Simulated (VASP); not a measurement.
# Gap, carriers and strain in HfS2, part 5 of 10

Wanted: where the band edges of HfS2 lie, how heavy the carriers are and how strain moves the gap. The start is a computed cell from the Materials Project.

VASP 6.6.1, plane waves and PAW; the level of theory is named at each step.

So far, least gap on mesh and path (eV): step 3 (bands on a dense mesh, PBE) 1.17; step 5 (bands with spin-orbit coupling, PBE, spin-orbit coupling) 1.11.

**7. Dielectric tensor, Born charges and zone-centre modes (continued)**

Level of this step: PBE; plane waves and PAW (Hf_pv, S) (VASP).

From OUTCAR (step 7):

```text
   k-points           NKPTS =    131   k-points in BZ     NKDIM =    131   number of bands    NBANDS=     17

   NELECT =      22.0000    total number of electrons

  Total        0.1542613      0.1542613      0.4316768      0.0000000      0.0000000      0.0000000
  in kB        3.5576215      3.5576227      9.9554660      0.0000000      0.0000000      0.0000000
  external PRESSURE =       5.6902367 kB  Pullay stress =       0.0000000 kB

 POSITION                                       TOTAL-FORCE (eV/Angst)
 -----------------------------------------------------------------------------------
      0.00000      0.00000      0.00000         0.000000      0.000000      0.000000
      1.81983      1.05068      4.61330        -0.000000     -0.000000      0.001972
     -0.00000      2.10136      1.44226         0.000000      0.000000     -0.001972
 -----------------------------------------------------------------------------------
    total drift:                                0.000000     -0.000000      0.000000

 MACROSCOPIC STATIC DIELECTRIC TENSOR (including local field effects in DFT)
 ------------------------------------------------------
           9.798896    -0.000000     0.000000
           0.000000     9.798899    -0.000000
           0.000000     0.000000     4.625246
 ------------------------------------------------------

 PIEZOELECTRIC TENSOR (including local field effects)  for field in x, y, z        (C/m^2)
          XX          YY          ZZ          XY          YZ          ZX
  --------------------------------------------------------------------------------
  x     0.00000     0.00000     0.00000     0.00000     0.00000     0.00000
  y     0.00000     0.00000     0.00000     0.00000     0.00000     0.00000
  z     0.00000     0.00000     0.00000     0.00000     0.00000     0.00000

 BORN EFFECTIVE CHARGES (including local field effects) (in |e|, cummulative output)
 ---------------------------------------------------------------------------------
 ion    1
    1     6.72364     0.00000     0.00000
    2     0.00000     6.72364     0.00000
    3    -0.00000    -0.00000     1.74297
 ion    2
    1    -3.36182     0.00000     0.00000
    2     0.00000    -3.36182     0.00000
    3    -0.00000     0.00000    -0.87148
 ion    3
    1    -3.36182     0.00000     0.00000
    2     0.00000    -3.36182     0.00000
    3     0.00000     0.00000    -0.87148

 Eigenvectors and eigenvalues of the dynamical matrix
 ----------------------------------------------------

   1 f  =    9.616059 THz    60.419481 2PiTHz  320.757202 cm-1    39.768807 meV
             X         Y         Z           dx          dy          dz
      0.000000  0.000000  0.000000    -0.000000   -0.000000   -0.000000
      1.819834  1.050680  4.613299    -0.000000   -0.000000   -0.707107
     -0.000002  2.101362  1.442263     0.000000    0.000000    0.707107

   2 f  =    9.003863 THz    56.572940 2PiTHz  300.336543 cm-1    37.236969 meV
             X         Y         Z           dx          dy          dz
      0.000000  0.000000  0.000000    -0.000000   -0.000000    0.513865
      1.819834  1.050680  4.613299    -0.000000   -0.000000   -0.606606
     -0.000002  2.101362  1.442263     0.000000    0.000000   -0.606606

   3 f  =    7.614357 THz    47.842414 2PiTHz  253.987600 cm-1    31.490435 meV
             X         Y         Z           dx          dy          dz
      0.000000  0.000000  0.000000    -0.000000    0.000000   -0.000000
      1.819834  1.050680  4.613299    -0.000000   -0.707107    0.000000
     -0.000002  2.101362  1.442263     0.000000    0.707107    0.000000

   4 f  =    7.614355 THz    47.842406 2PiTHz  253.987558 cm-1    31.490430 meV
             X         Y         Z           dx          dy          dz
      0.000000  0.000000  0.000000     0.000000   -0.000000    0.000000
      1.819834  1.050680  4.613299    -0.707107    0.000000    0.000000
     -0.000002  2.101362  1.442263     0.707107   -0.000000    0.000000

   5 f  =    4.361038 THz    27.401211 2PiTHz  145.468574 cm-1    18.035796 meV
             X         Y         Z           dx          dy          dz
      0.000000  0.000000  0.000000    -0.000000   -0.512080   -0.000000
      1.819834  1.050680  4.613299     0.000000    0.607361    0.000000
     -0.000002  2.101362  1.442263     0.000000    0.607361    0.000000

   6 f  =    4.361037 THz    27.401206 2PiTHz  145.468550 cm-1    18.035793 meV
             X         Y         Z           dx          dy          dz
      0.000000  0.000000  0.000000     0.512080   -0.000000   -0.000000
      1.819834  1.050680  4.613299    -0.607361    0.000000   -0.000000
     -0.000002  2.101362  1.442263    -0.607361    0.000000   -0.000000

   7 f/i=    0.002771 THz     0.017414 2PiTHz    0.092446 cm-1     0.011462 meV
             X         Y         Z           dx          dy          dz
      0.000000  0.000000  0.000000     0.000000   -0.000000    0.857871
      1.819834  1.050680  4.613299     0.000000   -0.000000    0.363358
     -0.000002  2.101362  1.442263     0.000000   -0.000000    0.363358

   8 f/i=    0.010410 THz     0.065406 2PiTHz    0.347232 cm-1     0.043051 meV
             X         Y         Z           dx          dy          dz
      0.000000  0.000000  0.000000    -0.858938    0.000020    0.000000
      1.819834  1.050680  4.613299    -0.362096    0.000008    0.000000
     -0.000002  2.101362  1.442263    -0.362096    0.000008    0.000000

   9 f/i=    0.010410 THz     0.065406 2PiTHz    0.347232 cm-1     0.043051 meV
             X         Y         Z           dx          dy          dz
      0.000000  0.000000  0.000000     0.000020    0.858938    0.000000
      1.819834  1.050680  4.613299     0.000008    0.362096    0.000000
     -0.000002  2.101362  1.442263     0.000008    0.362096    0.000000

 MACROSCOPIC STATIC DIELECTRIC TENSOR IONIC CONTRIBUTION
 ------------------------------------------------------
          32.212363     0.000000    -0.000000
           0.000000    32.212373     0.000000
          -0.000000     0.000000     0.505902
 ------------------------------------------------------

 ELASTIC MODULI CONTR FROM IONIC RELAXATION (kBar)
 Direction    XX          YY          ZZ          XY          YZ          ZX
 --------------------------------------------------------------------------------
 XX        -444.9846   -301.9568   -615.3419     -0.0000    230.1519      0.0000
 YY        -301.9568   -444.9848   -615.3421      0.0000   -230.1520     -0.0000
 ZZ        -615.3419   -615.3421  -1013.8565      0.0000     -0.0000     -0.0000
 XY          -0.0000      0.0000      0.0000    -71.5140      0.0000    211.3193
 YZ         230.1519   -230.1520     -0.0000      0.0000   -740.6931     -0.0000
 ZX           0.0000     -0.0000     -0.0000    211.3193     -0.0000   -624.4355
 --------------------------------------------------------------------------------

 PIEZOELECTRIC TENSOR IONIC CONTR  for field in x, y, z        (C/m^2)
          XX          YY          ZZ          XY          YZ          ZX
  --------------------------------------------------------------------------------
  x     0.00000     0.00000     0.00000    -0.00000    -0.00000     0.00000
  y    -0.00000     0.00000     0.00000    -0.00000     0.00000     0.00000
  z    -0.00000     0.00000    -0.00000     0.00000    -0.00000    -0.00000

[... 7 parts as in an earlier step ...]

[... 3 further parts left out ...]
```

Energies printed during the response cycles are not total energies of the cell. The dielectric response converges more slowly with the mesh than energies do, so tensor and charges may still move on a finer one.

Numbers from this step:

- bands: 17
- irreducible k-points: 131
- pressure of the cell: 0.5690 GPa
- largest force of the cell: 0.001972 eV/Å
- Fermi energy: 3.058 eV
- valence top at k: 0.08333, 0, 0
- least direct gap at k: 0, 0.25, 0.125
- gap on the k-mesh: 1.181 eV
- least direct gap on the k-mesh: 1.944 eV

Electronic dielectric tensor with local fields:

```
9.80 0.00 0.00
0.00 9.80 0.00
0.00 0.00 4.63
```

Ionic part of the static dielectric tensor:

```
32.21  0.00  0.00
 0.00 32.21  0.00
 0.00  0.00  0.51
```

Born effective charge (e), principal values of the symmetric part by kind of site:

| atom | atoms with these values | low | middle | high | mean |
| --- | --- | --- | --- | --- | --- |
| Hf1 | 1 | 1.74 | 6.72 | 6.72 | 5.06 |
| S2 | 2 | -3.36 | -3.36 | -0.87 | -2.53 |

In full for S2:

```
-3.36  0.00  0.00
 0.00 -3.36  0.00
 0.00  0.00 -0.87
```

Lines of the infrared spectrum (strongest = 100):

| position (cm⁻¹) | lines merged | squared mode dipole, relative |
| --- | --- | --- |
| 145 | 2 | 100 |
| 254 | 2 | 0.0 |
| 300 | 1 | 3.4 |
| 321 | 1 | 0.0 |

Transverse limit, no LO-TO splitting. The modes at Γ (shares of kinetic energy by element, %):

| mode | frequency (cm⁻¹) | symmetry | IR | Hf % | S % |
| --- | --- | --- | --- | --- | --- |
| 1 | -0.3 | acoustic | 5.3e-6 | 74 | 26 |
| 2 | -0.3 | acoustic | 5.3e-6 | 74 | 26 |
| 3 | -0.1 | acoustic | 4.6e-9 | 74 | 26 |
| 4 | 145.5 | Eu | 0.96 | 26 | 74 |
| 5 | 145.5 | Eu | 0.96 | 26 | 74 |
| 6 | 254.0 | Eg | 0 | 0 | 100 |
| 7 | 254.0 | Eg | 0 | 0 | 100 |
| 8 | 300.3 | A2u | 0.064 | 26 | 74 |
| 9 | 320.8 | A1g | 0 | 0 | 100 |

Displacements in mode 5 (145.5 cm⁻¹), the largest set to 1:
```
Hf1  0.00 -0.36  0.00
S2   0.00  1.00  0.00
S3   0.00  1.00  0.00
```

Displacements in mode 8 (300.3 cm⁻¹), the largest set to 1:
```
Hf1  0.00  0.00  0.36
S2   0.00  0.00 -1.00
S3   0.00  0.00 -1.00
```

**8. Bands on the mesh of the strain series**

The unstrained gap is taken on the mesh of the strained cells, so that mesh errors cancel.

INCAR

```
SYSTEM = HfS2
PREC = Accurate
ENCUT = 400
EDIFF = 1E-06
NELM = 100
ISMEAR = 0
SIGMA = 0.02
LREAL = .FALSE.
ALGO = Normal
GGA = PE
NBANDS = 24
LASPH = .TRUE.
LORBIT = 11
LWAVE = .FALSE.
LCHARG = .FALSE.
KPAR = 4
ISIF = 2
```

POSCAR

```
HfS2
1.0
    3.6396640000      0.0000000000      0.0000000000
   -1.8198320000      3.1520420000      0.0000000000
    0.0000000000      0.0000000000      6.0555620000
Hf S
1 2
Direct
    0.0000000000      0.0000000000      0.0000000000
    0.6666670000      0.3333330000      0.7618284402
    0.3333330000      0.6666670000      0.2381715598
```

KPOINTS

```
Automatic mesh
0
Gamma
8 8 6
0 0 0
```

KPOINTS_OPT

```
Line mode
16
Line-mode
Reciprocal
  0.00000000   0.00000000   0.00000000 GAMMA
  0.50000000   0.00000000   0.00000000 M

  0.50000000   0.00000000   0.00000000 M
  0.33333333   0.33333333   0.00000000 K

  0.33333333   0.33333333   0.00000000 K
  0.00000000   0.00000000   0.00000000 GAMMA

  0.00000000   0.00000000   0.00000000 GAMMA
  0.00000000   0.00000000   0.50000000 A

  0.00000000   0.00000000   0.50000000 A
  0.50000000   0.00000000   0.50000000 L

  0.50000000   0.00000000   0.50000000 L
  0.33333333   0.33333333   0.50000000 H

  0.33333333   0.33333333   0.50000000 H
  0.00000000   0.00000000   0.50000000 A

  0.50000000   0.00000000   0.50000000 L
  0.50000000   0.00000000   0.00000000 M

  0.33333333   0.33333333   0.00000000 K
  0.33333333   0.33333333   0.50000000 H
```

PAW data sets: Hf_pv and S (PBE family, release 64).

On the command line:

```bash
> mpirun -np 4 vasp_std
```

Output:

```text
[... set-up lines as in an earlier step ...]
 entering main loop
       N       E                     dE             d eps       ncg     rms          rms(c)
DAV:   1     0.787428224132E+02    0.78743E+02   -0.88981E+03  2408   0.659E+02
DAV:   2    -0.199363406834E+02   -0.98679E+02   -0.94456E+02  2992   0.179E+02
DAV:   3    -0.246942494306E+02   -0.47579E+01   -0.47341E+01  3184   0.334E+01
DAV:   4    -0.247527510937E+02   -0.58502E-01   -0.58493E-01  2920   0.439E+00
DAV:   5    -0.247538728680E+02   -0.11218E-02   -0.11218E-02  3368   0.580E-01    0.486E+01
DAV:   6    -0.230041759028E+02    0.17497E+01   -0.31457E+00  2752   0.753E+00    0.358E+01
DAV:   7    -0.229752400101E+02    0.28936E-01   -0.12687E+00  2984   0.564E+00    0.442E+00
DAV:   8    -0.229146709832E+02    0.60569E-01   -0.24609E-01  2776   0.229E+00    0.137E+00
DAV:   9    -0.229098765252E+02    0.47945E-02   -0.25661E-02  3040   0.820E-01    0.721E-01
DAV:  10    -0.229101572663E+02   -0.28074E-03   -0.48128E-03  2880   0.291E-01    0.436E-01
DAV:  11    -0.229102233518E+02   -0.66085E-04   -0.12550E-04  3112   0.613E-02    0.769E-02
DAV:  12    -0.229102327346E+02   -0.93828E-05   -0.26608E-05  2952   0.240E-02    0.187E-02
DAV:  13    -0.229102359642E+02   -0.32296E-05   -0.55945E-06  3112   0.100E-02    0.591E-03
DAV:  14    -0.229102363547E+02   -0.39050E-06   -0.60189E-07  2600   0.373E-03
   1 F= -.22910236E+02 E0= -.22910236E+02  d E =-.485002E-22
 Start KPOINTS_OPT (optional k-point list driver)
k-point batch [1-50\144]
       N       E                     dE             ncg
DAV:   1    -0.485834720915E+04   -0.27140E+05     2424
DAV:   2    -0.956187761473E+04   -0.47035E+04     3064
DAV:   3    -0.978425449505E+04   -0.22238E+03     3176
DAV:   4    -0.978705732400E+04   -0.28028E+01     2984
DAV:   5    -0.978711066418E+04   -0.53340E-01     3320
DAV:   6    -0.978711200750E+04   -0.13433E-02     3032
DAV:   7    -0.978711204641E+04   -0.38908E-04     3304
DAV:   8    -0.978711204749E+04   -0.10764E-05     2040
DAV:   9    -0.978711204767E+04   -0.18502E-06     2352
[...]
k-point batch [101-144\144]
       N       E                     dE             ncg
DAV:   1     0.130449421172E+03   -0.31090E+05     2120
DAV:   2    -0.406718866069E+04   -0.41976E+04     2784
DAV:   3    -0.426758550279E+04   -0.20040E+03     2736
DAV:   4    -0.427005620699E+04   -0.24707E+01     2648
DAV:   5    -0.427010300459E+04   -0.46798E-01     2904
DAV:   6    -0.427010415727E+04   -0.11527E-02     2640
DAV:   7    -0.427010419121E+04   -0.33943E-04     2888
DAV:   8    -0.427010419216E+04   -0.94505E-06     1848
```

It took 30 s on 4 MPI ranks of Intel Xeon Platinum 8488C (Sapphire Rapids), shared host; peak memory 0.87 GiB; 2 min of CPU time.

Parts of OUTCAR (step 8):

```text
   k-points           NKPTS =     50   k-points in BZ     NKDIM =     50   number of bands    NBANDS=     24

   NELECT =      22.0000    total number of electrons

 E-fermi :   2.9955

 k-point     1 :       0.0000    0.0000    0.0000
  band No.  band energies     occupation
    ...
      7       0.1909      2.00000
      8       0.1909      2.00000
      9       2.8143      2.00000
     10       2.8446      2.00000
     11       2.8447      2.00000
     12       4.9162      0.00000
     13       4.9162      0.00000
     14       5.5397      0.00000
     15       8.3744      0.00000
     16       8.4001      0.00000
    ...

  Total        0.1671801      0.1671802      0.4279367      0.0000000      0.0000000     -0.0000000
  in kB        3.8555607      3.8555619      9.8692092      0.0000000      0.0000000     -0.0000000
  external PRESSURE =       5.8601106 kB  Pullay stress =       0.0000000 kB

 POSITION                                       TOTAL-FORCE (eV/Angst)
 -----------------------------------------------------------------------------------
      0.00000      0.00000      0.00000         0.000000      0.000000      0.000000
      1.81983      1.05068      4.61330        -0.000000     -0.000000      0.003965
     -0.00000      2.10136      1.44226         0.000000      0.000000     -0.003965
 -----------------------------------------------------------------------------------
    total drift:                                0.000000     -0.000000      0.000000

  FREE ENERGIE OF THE ION-ELECTRON SYSTEM (eV)
  ---------------------------------------------------
  free  energy   TOTEN  =       -22.9102363547 eV

  energy  without entropy=      -22.9102363547  energy(sigma->0) =      -22.91023635

[... 8 parts as in an earlier step ...]

[... 8 further parts left out ...]
```

This step gave:

| Property | Result |
| --- | --- |
| SCF cycles | 14 |
| bands | 24 |
| irreducible k-points | 50 |
| free energy (TOTEN) | -22.91 eV |
| Fermi energy | 2.995 eV |
| pressure | 0.5860 GPa |
| least gap on mesh and path | 1.169 eV |
| least direct gap on mesh and path | 1.925 eV |
| valence top at k | 0.06667, 0.06667, 0 |
| least direct gap at k | 0, 0.25, 0.1667 |

The electronic bands at the labelled points (eV, zero at the valence-band top; v1 is the highest filled band, c1 the lowest empty one):

| point | v4 | v3 | v2 | v1 | c1 | c2 | c3 | c4 |
| --- | --- | --- | --- | --- | --- | --- | --- | --- |
| Γ | -2.68 | -0.05 | -0.02 | -0.02 | 2.05 | 2.05 | 2.67 | 5.51 |
| 0.53 of the way | -2.71 | -2.40 | -1.01 | -0.49 | 1.65 | 3.36 | 3.61 | 5.59 |
| M | -2.39 | -2.38 | -1.76 | -1.21 | 1.31 | 4.08 | 4.11 | 6.33 |
| 0.53 of the way | -2.49 | -2.20 | -2.11 | -1.57 | 2.26 | 3.77 | 3.88 | 5.64 |
| K | -3.40 | -2.03 | -2.03 | -1.60 | 2.66 | 3.74 | 3.74 | 5.71 |
| 0.47 of the way | -3.03 | -2.30 | -1.69 | -0.59 | 2.30 | 2.88 | 4.10 | 4.96 |
| Γ | -2.68 | -0.05 | -0.02 | -0.02 | 2.05 | 2.05 | 2.67 | 5.51 |
| 0.47 of the way | -2.67 | -0.73 | -0.07 | -0.07 | 2.03 | 2.03 | 2.83 | 5.67 |
| A | -2.65 | -1.61 | -0.12 | -0.12 | 2.02 | 2.02 | 2.93 | 5.85 |
| 0.47 of the way | -2.44 | -2.08 | -0.90 | -0.74 | 1.68 | 3.22 | 3.80 | 4.96 |
| L | -2.50 | -2.27 | -1.02 | -0.90 | 1.17 | 4.07 | 4.15 | 5.86 |
| 0.47 of the way | -2.39 | -2.37 | -1.75 | -1.14 | 1.88 | 3.87 | 3.91 | 5.59 |
| H | -3.55 | -2.02 | -1.75 | -1.75 | 2.82 | 3.43 | 3.43 | 6.24 |
| 0.53 of the way | -2.53 | -1.94 | -1.51 | -0.70 | 2.45 | 2.49 | 4.12 | 5.19 |
| A | -2.65 | -1.61 | -0.12 | -0.12 | 2.02 | 2.02 | 2.93 | 5.85 |
| jump to L | -2.50 | -2.27 | -1.02 | -0.90 | 1.17 | 4.07 | 4.15 | 5.86 |
| 0.53 of the way | -2.44 | -2.31 | -1.35 | -1.12 | 1.27 | 4.08 | 4.12 | 5.94 |
| M | -2.39 | -2.38 | -1.76 | -1.21 | 1.31 | 4.08 | 4.11 | 6.33 |
| jump to K | -3.40 | -2.03 | -2.03 | -1.60 | 2.66 | 3.74 | 3.74 | 5.71 |
| 0.47 of the way | -3.48 | -1.90 | -1.90 | -1.78 | 2.73 | 3.59 | 3.59 | 5.94 |
| H | -3.55 | -2.02 | -1.75 | -1.75 | 2.82 | 3.43 | 3.43 | 6.24 |

Of the projections kept (Hf, S), the largest for each band there; the rest of the weight can lie on other orbitals:

| point | v4 | v3 | v2 | v1 | c1 | c2 | c3 | c4 |
| --- | --- | --- | --- | --- | --- | --- | --- | --- |
| Γ | S 0.54 | S 0.98 | S 0.93 | S 0.93 | Hf 0.98 | Hf 0.98 | Hf 0.90 | S 0.69 |
| M | S 0.59 | S 0.64 | S 0.85 | S 0.82 | Hf 0.79 | Hf 1.00 | Hf 0.97 | Hf 0.89 |
| K | S 0.62 | S 0.73 | S 0.73 | S 0.77 | Hf 0.98 | Hf 0.79 | Hf 0.79 | Hf 0.88 |
| Γ | S 0.54 | S 0.98 | S 0.93 | S 0.93 | Hf 0.98 | Hf 0.98 | Hf 0.90 | S 0.69 |
| A | S 0.53 | S 0.96 | S 0.94 | S 0.94 | Hf 0.98 | Hf 0.98 | Hf 0.81 | Hf 0.62 |
| L | S 0.60 | S 0.66 | S 0.82 | S 0.86 | Hf 0.85 | Hf 1.00 | Hf 0.98 | Hf 0.60 |

The value for the least gap on mesh and path stays at 1.17 eV, as in step 3 (changed since: k-mesh 8×8×6 and points per path segment 16).

(Continued in part 6 of 10.)

[Lines on the potential files, build, host, timing and source positions are cut from VASP's logs without a mark.]

[Logs are printed without paths, hosts, clocks, repeated set-up lines and the standing remarks that a program may print on its own settings, such as how far it seeks lower states.]

[Hosts, paths, dates, database ids (printed as entryN), source tags and the programs' standing remarks are cut or masked in the printed files.]

[In band tables of VASP the shares of atoms and orbitals are scaled to a sum of 1 inside the atoms' spheres.]
